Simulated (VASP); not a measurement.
# TePd (P6_3/mmc) in VASP: further runs

Runs on TePd. Level: PBEsol. Tasks: single point.

Everything below comes from runs of VASP 6.6.1. Logs are shortened: lines on timing, memory, paths and dates and some standing lists are left out, and cuts for length are marked.

## 1. The cell of the first run

It takes space group P6_3/mmc (No. 194, hexagonal). The conventional cell has a = 4.152 Å, b = 4.152 Å, c = 5.672 Å, α = 90.00°, β = 90.00°, γ = 120.00°. Within 3.8 Å of Te (site symmetry -6m2) lie 6 Pd at 2.79 Å and 6 Te at 3.71 Å. Within 3.7 Å of Pd (site symmetry -3m) lie 6 Te at 2.79 Å and 2 Pd at 2.84 Å.

## 2. Single point, PBEsol

Contents of INCAR:

```
ALGO = Normal
EDIFF = 1E-6
ENCUT = 520
GGA = PS
ISIF = 2
ISMEAR = 0
LASPH = T
LCHARG = F
LREAL = F
LWAVE = F
NBANDS = 24
NELM = 80
PREC = Accurate
SIGMA = 0.1
```

Contents of KPOINTS:

```
k-points
0
Gamma
  12 12 8
```

Contents of POSCAR:

```
TePd
1.0
    4.1521000000      0.0000000000      0.0000000000
   -2.0760500000      3.5958240791      0.0000000000
    0.0000000000      0.0000000000      5.6719000000
Te Pd
2 2
Direct
    0.3333333333      0.6666666667      0.2500000000
    0.6666666667      0.3333333333      0.7500000000
    0.0000000000      0.0000000000      0.0000000000
    0.0000000000      0.0000000000      0.5000000000
```

Potentials or basis: VASP PAW PBE potentials, release 64 (Te, Pd).

The run is started by

```console
$ cat potpaw_PBE.64/Te/POTCAR potpaw_PBE.64/Pd/POTCAR > POTCAR
$ mpirun -np 1 vasp_std > vasp.out
```

OUTCAR:

```text
EDIFF = 1E-6
   ENCUT = 520
   GGA = PS
   ISIF = 2
   ISMEAR = 0
   LASPH = T
   LREAL = F
   NELM = 80
   PREC = Accurate

 ion  position               nearest neighbor table
   1  0.333  0.667  0.250-   3 2.79   4 2.79   3 2.79   4 2.79   3 2.79   4 2.79
   2  0.667  0.333  0.750-   3 2.79   4 2.79   3 2.79   4 2.79   3 2.79   4 2.79
   3  0.000  0.000  0.000-   1 2.79   2 2.79   2 2.79   1 2.79   2 2.79   1 2.79   4 2.84   4 2.84

   4  0.000  0.000  0.500-   1 2.79   2 2.79   2 2.79   1 2.79   2 2.79   1 2.79   3 2.84   3 2.84

  LATTYP: Found a hexagonal cell.
 ALAT       =     4.1521000000
 C/A-ratio  =     1.3660316466

  Lattice vectors:

 A1 = (   4.1521000000,   0.0000000000,   0.0000000000)
 A2 = (  -2.0760500000,   3.5958240791,   0.0000000000)
 A3 = (   0.0000000000,   0.0000000000,   5.6719000000)

Analysis of symmetry for initial positions (statically):
=====================================================================
 Subroutine PRICEL returns:
 Original cell was already a primitive cell.

 Routine SETGRP: Setting up the symmetry group for a
 hexagonal supercell.

 Subroutine GETGRP returns: Found 24 space group operations
 (whereof 12 operations were pure point group operations)
 out of a pool of 24 trial point group operations.

The static configuration has the point symmetry D_3d.
 The point group associated with its full space group is D_6h.

Analysis of symmetry for dynamics (positions and initial velocities):
=====================================================================
 Subroutine PRICEL returns:
 Original cell was already a primitive cell.

 Routine SETGRP: Setting up the symmetry group for a
 hexagonal supercell.

 Subroutine GETGRP returns: Found 24 space group operations
 (whereof 12 operations were pure point group operations)
 out of a pool of 24 trial point group operations.

The dynamic configuration has the point symmetry D_3d.
 The point group associated with its full space group is D_6h.

 Subroutine INISYM returns: Found 24 space group operations
 (whereof 12 operations are pure point group operations),
 and found     1 'primitive' translations

----------------------------------------------------------------------------------------

                                     Primitive cell

  volume of cell :      84.6827

  direct lattice vectors                    reciprocal lattice vectors
     4.152100000  0.000000000  0.000000000     0.240841984  0.139050184  0.000000000
    -2.076050000  3.595824079  0.000000000     0.000000000  0.278100368  0.000000000
     0.000000000  0.000000000  5.671900000     0.000000000  0.000000000  0.176307763

  length of vectors
     4.152100000  4.152100000  5.671900000     0.278100368  0.278100368  0.176307763

  position of ions in fractional coordinates (direct lattice)
     0.333333333  0.666666667  0.250000000
     0.666666667  0.333333333  0.750000000
     0.000000000  0.000000000  0.000000000
     0.000000000  0.000000000  0.500000000

  ion indices of the primitive-cell ions
   primitive index   ion index
                 1           1
                 2           2
                 3           3
                 4           4

----------------------------------------------------------------------------------------

 KPOINTS: k-points

Automatic generation of k-mesh.
 Grid dimensions read from file:
 generate k-points for:   12   12    8

 Generating k-lattice:

  Cartesian coordinates                     Fractional coordinates (reciprocal lattice)
     0.020070165  0.011587515  0.000000000     0.083333333  0.000000000  0.000000000
     0.000000000  0.023175031  0.000000000     0.000000000  0.083333333  0.000000000
     0.000000000  0.000000000  0.022038470     0.000000000  0.000000000  0.125000000

  Length of vectors
     0.023175031  0.023175031  0.022038470

  Shift w.r.t. Gamma in fractional coordinates (k-lattice)
     0.000000000  0.000000000  0.000000000

 Subroutine IBZKPT returns following result:
 ===========================================

 Found     95 irreducible k-points:

 Following reciprocal coordinates:
            Coordinates               Weight
  0.000000  0.000000  0.000000      1.000000
  0.083333  0.000000  0.000000      6.000000
  0.166667  0.000000  0.000000      6.000000
  0.250000  0.000000  0.000000      6.000000
  0.333333 -0.000000  0.000000      6.000000
  0.416667  0.000000  0.000000      6.000000
[... 16 lines left out ...]
  0.250000  0.000000  0.125000     12.000000
  0.333333 -0.000000  0.125000     12.000000
 [... further k-points ...]
   k-points           NKPTS =     95   k-points in BZ     NKDIM =     95   number of bands    NBANDS=     24
   number of dos      NEDOS =    301   number of ions     NIONS =      4
   total plane-waves  NPLWV =  43008
   dimension x,y,z NGX =    32 NGY =   32 NGZ =   42
   dimension x,y,z NGXF=    64 NGYF=   64 NGZF=   84
   ions per type =               2   2
   NGX,Y,Z   is equivalent  to a cutoff of  12.81, 12.81, 12.31 a.u.
   NGXF,Y,Z  is equivalent  to a cutoff of  25.62, 25.62, 24.62 a.u.
 SYSTEM =  unknown system
   PREC   = accura    normal or accurate (medium, high low for compatibility)
   ISTART =      0    job   : 0-new  1-cont  2-samecut
   ICHARG =      2    charge: 1-file 2-atom 10-const
   ISPIN  =      1    spin polarized calculation?
   LNONCOLLINEAR =      F non collinear calculations
   LSORBIT =      F    spin-orbit coupling
   LASPH  =      T    aspherical Exc in radial PAW
   ENCUT  =  520.0 eV  38.22 Ry    6.18 a.u.   7.72  7.72 10.55*2*pi/ulx,y,z
   NELM   =     80;   NELMIN=  2; NELMDL= -5     # of ELM steps
   EDIFF  = 0.1E-05   stopping-criterion for ELM
   LREAL  =      F    real-space projection
   EDIFFG = 0.1E-04   stopping-criterion for IOM
   NSW    =      0    number of steps for IOM
   IBRION =     -1    ionic relax: 0-MD 1-quasi-New 2-CG
   NFREE  =      0    steps in history (QN), initial steepest desc. (CG)
   ISIF   =      2    stress and relaxation
   ISYM   =      2    0-nonsym 1-usesym 2-fastsym
   POTIM  = 0.5000    time-step for ionic-motion
   TEBEG  =    0.0;   TEEND  =   0.0 temperature during run
   PSTRESS=    0.0 pullay stress
   NELECT =      32.0000    total number of electrons
   NUPDOWN=      -1.0000    fix difference up-down
   EMIN   =  10.00;   EMAX   =-10.00  energy-range for DOS
   EFERMI =   0.00;   METHOD = LEGACY
   ISMEAR =     0;   SIGMA  =   0.10  broadening in eV -4-tet -1-fermi 0-gaus
   EFERMI_NEDOS =   21; number of points for ismear=-14 and -15
   IALGO  =     38    algorithm
   IMIX   =      4    mixing-type and parameters
     AMIX     =   0.40;   BMIX     =  1.00
     AMIX_MAG =   1.60;   BMIX_MAG =  1.00
  volume/ion in A,a.u.               =      21.17       142.87
  Fermi-wavevector in a.u.,A,eV,Ry     =   1.183568  2.236619 19.059494  1.400833
  Thomas-Fermi vector in A             =   2.319800
   LORBIT       =      0    0 simple, 1 ext, 2 COOP (PROOUT), +10 PAW based schemes
   GGA     = PS    functional components
   LHFCALC =     F    Hartree Fock is set to
   AEXX    =    0.0000 exact exchange contribution
   IVDW    =     0    specifies the selected vdW correction
   LEPSILON=     F    determine dielectric tensor
   LRPA    =     F    only Hartree local field effects (RPA)
 non-spin polarized calculation
 Gauss-broadening in eV      SIGMA  =   0.10
  energy-cutoff  :      520.00
  volume of cell :       84.68
 maximum number of plane-waves:      2331
 NGX is ok and might be reduce to    32
   NGX = 15   NGY = 15   NGZ = 21

 number of electron      31.9999995 magnetization

 Free energy of the ion-electron system (eV)
  ---------------------------------------------------
  ext. energy  EPLUGINS =         0.00000000
  ---------------------------------------------------
  free energy    TOTEN  =       -20.51226152 eV

  energy without entropy =      -20.49933083  energy(sigma->0) =      -20.50579617

 E-fermi :   9.0679     XC(G=0): -11.2812

 val. band max:        9.0581494053   @ k =   0.2500   0.0833   0.3750
 cond. band min:       9.0763175367   @ k =   0.0833   0.0833   0.5000
 fundamental gap:      0.0181681314
 Fermi energy:         9.0678859273

 k-point     1 :       0.0000    0.0000    0.0000
  band No.  band energies     occupation
      1      -4.4384      2.00000
      2      -2.0521      2.00000
      3       2.5138      2.00000
      4       3.6156      2.00000
      5       3.6156      2.00000
      6       4.5686      2.00000
[... 16 lines left out ...]
     23      17.1065      0.00000
     24      17.1065      0.00000

 k-point     2 :       0.0833    0.0000    0.0000
  band No.  band energies     occupation
      1      -4.3748      2.00000
      2      -2.0748      2.00000
      3       2.6012      2.00000
      4       3.6394      2.00000
      5       3.6764      2.00000
      6       4.5472      2.00000
[... 16 lines left out ...]
     23      16.2510      0.00000
     24      16.6077      0.00000

 k-point     3 :       0.1667    0.0000    0.0000
  band No.  band energies     occupation
      1      -4.1892      2.00000
      2      -2.1396      2.00000
      3       2.8576      2.00000
      4       3.7020      2.00000
      5       3.8448      2.00000
      6       4.4239      2.00000
[... 16 lines left out ...]
     23      15.3153      0.00000
     24      15.8021      0.00000
[... 514 lines left out ...]
 k-point    23 :       0.2500    0.0000    0.1250
  band No.  band energies     occupation
      1      -3.8495      2.00000
      2      -2.3221      2.00000
      3       3.1678      2.00000
      4       3.8238      2.00000
      5       3.9237      2.00000
      6       4.3816      2.00000
[... 16 lines left out ...]
     23      15.7631      0.00000
     24      16.3759      0.00000

 k-point    24 :       0.3333   -0.0000    0.1250
  band No.  band energies     occupation
      1      -3.5000      2.00000
      2      -2.4200      2.00000
      3       3.1303      2.00000
      4       3.6002      2.00000
      5       3.8709      2.00000
      6       4.6794      2.00000
[... 16 lines left out ...]
     23      16.2450      0.00000
     24      17.4198      0.00000

 [... further k-points ...]

------------------------ aborting loop because EDIFF is reached ----------------------------------------

  FORCE on cell =-STRESS in cart. coord.  units (eV):
  Direction    XX          YY          ZZ          XY          YZ          ZX
  --------------------------------------------------------------------------------------
  -------------------------------------------------------------------------------------
  Total       -0.2770383     -0.2770383     -0.7639550      0.0000000     -0.0000000      0.0000000
  in kB       -5.2415003     -5.2415003    -14.4538501      0.0000000     -0.0000000      0.0000000
  external PRESSURE =      -8.3122836 kB  Pullay stress =       0.0000000 kB

 VOLUME and BASIS-vectors are now :
 -----------------------------------------------------------------------------
  energy-cutoff  :      520.00
  volume of cell :       84.68
      direct lattice vectors                 reciprocal lattice vectors
     4.152100000  0.000000000  0.000000000     0.240841984  0.139050184  0.000000000
    -2.076050000  3.595824079  0.000000000     0.000000000  0.278100368  0.000000000
     0.000000000  0.000000000  5.671900000     0.000000000  0.000000000  0.176307763

 POSITION                                       TOTAL-FORCE (eV/Angst)
 -----------------------------------------------------------------------------------
     -0.00000      2.39722      1.41797        -0.000000      0.000000      0.000000
      2.07605      1.19861      4.25392         0.000000     -0.000000      0.000000
      0.00000      0.00000      0.00000        -0.000000      0.000000      0.000000
      0.00000      0.00000      2.83595        -0.000000      0.000000      0.000000
 -----------------------------------------------------------------------------------
    total drift:                               -0.000000      0.000000     -0.000000

  FREE ENERGIE OF THE ION-ELECTRON SYSTEM (eV)
  ---------------------------------------------------
  free  energy   TOTEN  =       -20.5122615204 eV

  energy  without entropy=      -20.4993308265  energy(sigma->0) =      -20.50579617
```

Run time: 92 s. Hardware: 1 thread of Intel Xeon 6975P-C (Granite Rapids), shared host; peak memory 0.32 GiB.

What came out:

```
Free energy            : -20.5123 eV
Pressure               : -0.8 GPa
Band gap on the k mesh : zero (bands 16 and 17 overlap by 1.33 eV)
```

Stress tensor (GPa, compression positive):
```
-0.52  0.00  0.00
 0.00 -0.52  0.00
 0.00  0.00 -1.45
```

Levels at points of the mesh, in eV from the Fermi level:
| k point | band 13 | band 14 | band 15 | band 16 | band 17 | band 18 | band 19 | band 20 |
| --- | --- | --- | --- | --- | --- | --- | --- | --- |
| (0.00, 0.00, 0.00) | -1.09 | -1.09 | -0.26 | 0.48 | 1.79 | 1.79 | 2.28 | 3.29 |
| (0.50, 0.00, 0.00) | -2.33 | -2.17 | -2.15 | -1.56 | 0.85 | 2.25 | 3.88 | 3.93 |
| (0.00, 0.00, 0.50) | -1.86 | -1.86 | 0.86 | 0.86 | 0.86 | 0.86 | 4.44 | 4.44 |
| (0.50, 0.00, 0.50) | -2.63 | -2.63 | -0.44 | -0.44 | 0.45 | 0.45 | 3.34 | 3.34 |

Caveat: the PAW data sets were made with another functional, which shifts forces and pressure a little; spin-orbit coupling is left out, which moves the levels of the heavy elements.

(Continued in part 2 of 2.)

The gap in the log of VASP goes by the Fermi energy; the results here count the filled bands.